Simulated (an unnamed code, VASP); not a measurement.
## BaO: VASP beside the unnamed code

Aim: how closely do two programs agree when they are given the same cell, functional and k mesh? The cell is taken from a series of runs on this material, whose earlier steps may have relaxed, scaled, displaced or heated it; both programs get it as it stands.

Calculated with the unnamed code; plane waves, with VASP 6.6.1 beside it; BLYP.

**1. Starting point**

Symmetry: Fm-3m, No. 225, cubic system. Conventional cell: a = 5.581 Å, b = 5.581 Å, c = 5.581 Å, α = 90.00°, β = 90.00°, γ = 90.00°. Nearest to Ba lie 6 O at 2.79 Å. Nearest to O lie 6 Ba at 2.79 Å. Farther neighbours and most contacts between anions are not listed.

**2. VASP: relaxation of cell and atoms, BLYP**

The relaxed volume is the usual yardstick between codes: in a stiff, nearly cubic crystal its relative difference is about their pressure difference at one cell divided by the bulk modulus.

Lines of VASP's logs that name or quote its potential files are left out.

INCAR reads:

```
SYSTEM = BaO
AGGAC    = 1.0          
AGGAX    = 1.0          
ALDAC    = 0.0          
ALDAX    = 1.0          
ALGO     = Normal         ! electronic algorithm
EDIFF    = 1E-7           ! SCF threshold, eV
EDIFFG   = -0.005         ! ionic threshold
ENCUT    = 600            ! plane-wave cutoff, eV
GGA      = B5             ! functional
IBRION   = 2              ! ionic algorithm
ISIF     = 3              ! what is computed and relaxed
ISMEAR   = 0              ! smearing method
LASPH    = .TRUE.         ! aspherical terms in the spheres
LCHARG   = .FALSE.        ! write CHGCAR
LREAL    = .FALSE.        ! projectors in reciprocal space
LWAVE    = .FALSE.        ! write WAVECAR
NELM     = 60             ! most SCF steps
NSW      = 80             ! ionic steps
PREC     = Accurate       ! precision mode
SIGMA    = 0.02           ! smearing width, eV
```

POSCAR reads:

```
BaO
1.0
    0.0000000000      2.7903917095      2.7903917095
    2.7903917095      0.0000000000      2.7903917095
    2.7903917095      2.7903917095      0.0000000000
Ba O
1 1
Direct
    0.0000000000      0.0000000000      0.0000000000
    0.5000000000      0.5000000000      0.5000000000
```

KPOINTS reads:

```
k-points
0
G
  8 8 8
  0 0 0
```

The projector-augmented-wave data sets are Ba_sv and O (PBE family, release 64).

Started as:

```
$ mpirun -np 1 vasp_std > vasp.out
```

Numbers of over 12 decimals in the logs are rounded to 6 here.

Log:

```text
[banner, memory and clock lines left out]
POSCAR found type information on POSCAR BaO
 POSCAR found :  2 types and       2 ions
|                                                                             |
|                                                                             |
|     You enforced a specific xc type in the INCAR file but a different       |
|     [... a line on the potential file left out ...]
|     I HOPE YOU KNOW WHAT YOU ARE DOING!                                     |
|                                                                             |

 LDA part: xc-table for (Slater(with rela. corr.)+VWN5), standard interpolation
 POSCAR, INCAR and KPOINTS ok, starting setup
 FFT: planning ... GRIDC
 FFT: planning ... GRID_SOFT
 FFT: planning ... GRID
 WAVECAR not read
 entering main loop
N       E                     dE             d eps       ncg     rms          rms(c)
DAV:   1     0.987512877514E+02    0.98751E+02   -0.87560E+03   696   0.138E+03
DAV:   2    -0.957243149579E+01   -0.10832E+03   -0.97799E+02  1060   0.242E+02
DAV:   3    -0.142136893945E+02   -0.46413E+01   -0.46043E+01   876   0.549E+01
DAV:   4    -0.142859060742E+02   -0.72217E-01   -0.72192E-01   896   0.678E+00
DAV:   5    -0.142876980466E+02   -0.17920E-02   -0.17919E-02   856   0.808E-01    0.102E+01
DAV:   6    -0.114356818786E+02    0.28520E+01   -0.15832E+01   808   0.294E+01    0.650E+00
DAV:   7    -0.112337207303E+02    0.20196E+00   -0.12276E+00   780   0.927E+00    0.217E+00
DAV:   8    -0.112043284629E+02    0.29392E-01   -0.13351E-01   756   0.387E+00    0.534E-01
DAV:   9    -0.112078026844E+02   -0.34742E-02   -0.89518E-03  1012   0.831E-01    0.187E-01
DAV:  10    -0.112087453487E+02   -0.94266E-03   -0.19369E-03   808   0.415E-01    0.721E-02
DAV:  11    -0.112085923151E+02    0.15303E-03   -0.47081E-04   852   0.184E-01    0.126E-02
DAV:  12    -0.112086052061E+02   -0.12891E-04   -0.32446E-05   844   0.544E-02    0.165E-02
DAV:  13    -0.112085979020E+02    0.73041E-05   -0.33934E-05   868   0.453E-02    0.397E-03
DAV:  14    -0.112085978464E+02    0.55527E-07   -0.19730E-06   804   0.134E-02    0.312E-03
DAV:  15    -0.112085978446E+02    0.18324E-08   -0.12072E-07   568   0.335E-03
   1 F= -.11208598E+02 E0= -.11208598E+02  d E =-.112086E+02
       N       E                     dE             d eps       ncg     rms          rms(c)
DAV:   1    -0.119393234439E+02   -0.73073E+00   -0.15982E+01   732   0.366E+01    0.589E+00
DAV:   2    -0.114057299202E+02    0.53359E+00   -0.33710E+00   728   0.139E+01    0.214E+00
DAV:   3    -0.112672411734E+02    0.13849E+00   -0.44486E-01   828   0.568E+00    0.107E+00
DAV:   4    -0.112337806444E+02    0.33461E-01   -0.18546E-01   972   0.322E+00    0.268E-01
DAV:   5    -0.112344703814E+02   -0.68974E-03   -0.11636E-03   812   0.335E-01    0.186E-01
DAV:   6    -0.112357587964E+02   -0.12884E-02   -0.11864E-03   844   0.264E-01    0.657E-02
DAV:   7    -0.112357726373E+02   -0.13841E-04   -0.19368E-04   808   0.110E-01    0.228E-02
DAV:   8    -0.112357761216E+02   -0.34843E-05   -0.12428E-05   848   0.323E-02    0.398E-03
DAV:   9    -0.112357767715E+02   -0.64993E-06   -0.10560E-06   964   0.799E-03    0.163E-03
DAV:  10    -0.112357769044E+02   -0.13288E-06   -0.25326E-07   760   0.382E-03    0.703E-04
DAV:  11    -0.112357768617E+02    0.42756E-07   -0.30321E-08   372   0.140E-03
   2 F= -.11235777E+02 E0= -.11235777E+02  d E =-.271790E-01
       N       E                     dE             d eps       ncg     rms          rms(c)
DAV:   1    -0.112986943456E+02   -0.62917E-01   -0.13242E+00   732   0.107E+01    0.173E+00
DAV:   2    -0.112545991904E+02    0.44095E-01   -0.27635E-01   732   0.400E+00    0.632E-01
DAV:   3    -0.112425929183E+02    0.12006E-01   -0.36492E-02   792   0.164E+00    0.276E-01
DAV:   4    -0.112401637515E+02    0.24292E-02   -0.13912E-02   992   0.882E-01    0.884E-02
DAV:   5    -0.112401850019E+02   -0.21250E-04   -0.11906E-04   832   0.113E-01    0.648E-02
DAV:   6    -0.112403058947E+02   -0.12089E-03   -0.23556E-04   808   0.117E-01    0.305E-02
DAV:   7    -0.112403007348E+02    0.51599E-05   -0.24525E-05   796   0.407E-02    0.150E-02
DAV:   8    -0.112403006634E+02    0.71359E-07   -0.36237E-06   924   0.148E-02    0.196E-03
DAV:   9    -0.112403006297E+02    0.33675E-07   -0.15620E-07   620   0.345E-03
   3 F= -.11240301E+02 E0= -.11240301E+02  d E =-.317028E-01
[... lines that VASP prints between these steps are left out, but for these:]
 reached required accuracy - stopping structural energy minimisation
```

OUTCAR, selected parts (step 2):

```text
 ion  position               nearest neighbor table
   1  0.000  0.000  0.000-   2 2.79   2 2.79   2 2.79   2 2.79   2 2.79   2 2.79
   2  0.500  0.500  0.500-   1 2.79   1 2.79   1 2.79   1 2.79   1 2.79   1 2.79

----------------------------------------------------------------------------------------

  volume of cell :      43.4536

  direct lattice vectors                    reciprocal lattice vectors
     0.000000000  2.790391710  2.790391710    -0.179186312  0.179186312  0.179186312
     2.790391710  0.000000000  2.790391710     0.179186312 -0.179186312  0.179186312
     2.790391710  2.790391710  0.000000000     0.179186312  0.179186312 -0.179186312

 Following reciprocal coordinates:
            Coordinates               Weight
  0.000000  0.000000  0.000000      1.000000
  0.125000  0.000000  0.000000      8.000000
  0.250000  0.000000  0.000000      8.000000
  0.375000  0.000000  0.000000      8.000000
  0.500000  0.000000  0.000000      4.000000
  0.125000  0.125000  0.000000      6.000000
  0.250000  0.125000  0.000000     24.000000
  0.375000  0.125000  0.000000     24.000000
  0.500000  0.125000  0.000000     24.000000
 -0.375000  0.125000  0.000000     24.000000
 -0.250000  0.125000  0.000000     24.000000
 -0.125000  0.125000  0.000000     12.000000
  0.250000  0.250000  0.000000      6.000000
  0.375000  0.250000  0.000000     24.000000
  0.500000  0.250000  0.000000     24.000000
 -0.375000  0.250000  0.000000     24.000000
 -0.250000  0.250000  0.000000     12.000000
  0.375000  0.375000  0.000000      6.000000
  0.500000  0.375000  0.000000     24.000000
 -0.375000  0.375000  0.000000     12.000000
  0.500000  0.500000  0.000000      3.000000
  0.375000  0.250000  0.125000     24.000000
  0.500000  0.250000  0.125000     48.000000
 -0.375000  0.250000  0.125000     24.000000
 [... further k-points ...]
   k-points           NKPTS =     29   k-points in BZ     NKDIM =     29   number of bands    NBANDS=     12
[...]
2     -13.4690      2.00000
      3      -9.1797      2.00000
      4      -9.0815      2.00000
      5      -9.0491      2.00000
      6       0.3246      2.00000
      7       0.7476      2.00000
      8       0.7521      2.00000
      9       6.5373      0.00000
     10       7.8986      0.00000
     11       8.8414      0.00000
     12       9.6446      0.00000

 k-point    10 :      -0.3750    0.1250    0.0000
  band No.  band energies     occupation
      1     -24.0377      2.00000
      2     -13.4528      2.00000
      3      -9.2234      2.00000
      4      -9.0386      2.00000
      5      -8.9974      2.00000
      6       0.2758      2.00000
      7       0.6477      2.00000
      8       0.9599      2.00000
      9       6.5914      0.00000
     10       7.9139      0.00000
     11       8.4426      0.00000
     12       9.3300      0.00000

 k-point    11 :      -0.2500    0.1250    0.0000
  band No.  band energies     occupation
      1     -24.0889      2.00000
      2     -13.3226      2.00000
      3      -9.1671      2.00000
      4      -8.9730      2.00000
      5      -8.9344      2.00000
      6       0.4626      2.00000
      7       0.7685      2.00000
      8       1.2938      2.00000
      9       6.2450      0.00000
     10       7.4025      0.00000
     11       7.5972      0.00000
     12       8.3836      0.00000

 k-point    12 :      -0.1250    0.1250    0.0000
  band No.  band energies     occupation
      1     -24.1512      2.00000
      2     -13.1567      2.00000
      3      -9.0377      2.00000
      4      -8.9220      2.00000
      5      -8.8972      2.00000
      6       0.8498      2.00000
      7       1.0695      2.00000
      8       1.5012      2.00000
      9       6.1469      0.00000
     10       6.4054      0.00000
     11       6.9257      0.00000
     12       7.5280      0.00000

 [... further k-points ...]

------------------------ aborting loop because EDIFF is reached ----------------------------------------

  FORCE on cell =-STRESS in cart. coord.  units (eV):
  Direction    XX          YY          ZZ          XY          YZ          ZX
  --------------------------------------------------------------------------------------
  augment    -1.36929    -1.36929    -1.36929    -0.00002    -0.00002    -0.00002
  -------------------------------------------------------------------------------------
  Total       -0.0003684     -0.0003684     -0.0003684     -0.0000000      0.0000000      0.0000000
  in kB       -0.0128233     -0.0128233     -0.0128233     -0.0000000      0.0000000      0.0000000
  external PRESSURE =      -0.0128233 kB  Pullay stress =       0.0000000 kB

 VOLUME and BASIS-vectors are now :
 -----------------------------------------------------------------------------
  energy-cutoff  :      600.00
  volume of cell :       46.03
      direct lattice vectors                 reciprocal lattice vectors
     0.000000000  2.844510944  2.844510944    -0.175777141  0.175777141  0.175777141
     2.844510944  0.000000000  2.844510944     0.175777141 -0.175777141  0.175777141
     2.844510944  2.844510944  0.000000000     0.175777141  0.175777141 -0.175777141

 POSITION                                       TOTAL-FORCE (eV/Angst)
 -----------------------------------------------------------------------------------
      0.00000      0.00000      0.00000         0.000000      0.000000      0.000000
      2.84451      2.84451      2.84451         0.000000      0.000000      0.000000
 -----------------------------------------------------------------------------------
    total drift:                                0.000000     -0.000000      0.000000

  FREE ENERGIE OF THE ION-ELECTRON SYSTEM (eV)
  ---------------------------------------------------
  free  energy   TOTEN  =       -11.2403006297 eV

  energy  without entropy=      -11.2403006297  energy(sigma->0) =      -11.24030063

 reached required accuracy - stopping structural energy minimisation

[... 12 further parts left out ...]
```

CONTCAR:

```
BaO
   1.00000000000000
     0.0000000000000000    2.8445109438804810    2.8445109438804810
     2.8445109438804810    0.0000000000000000    2.8445109438804810
     2.8445109438804810    2.8445109438804810    0.0000000000000000
  Ba              O
     1     1
Direct
     0.0000000000000000    0.0000000000000000    0.0000000000000000
     0.5000000000000000    0.5000000000000000    0.5000000000000000
```

[end of part 1 of 2]

[Lines on the potential files, build, host, timing and source positions are cut from VASP's logs without a mark.]

[Logs are printed without paths, hosts, clocks, repeated set-up lines and the standing remarks that a program may print on its own settings, such as how far it seeks lower states.]

[Hosts, paths, dates, database ids (printed as entryN), source tags and the programs' standing remarks are cut or masked in the printed files.]

[VASP runs that did not converge can be left out without a line of their own.]
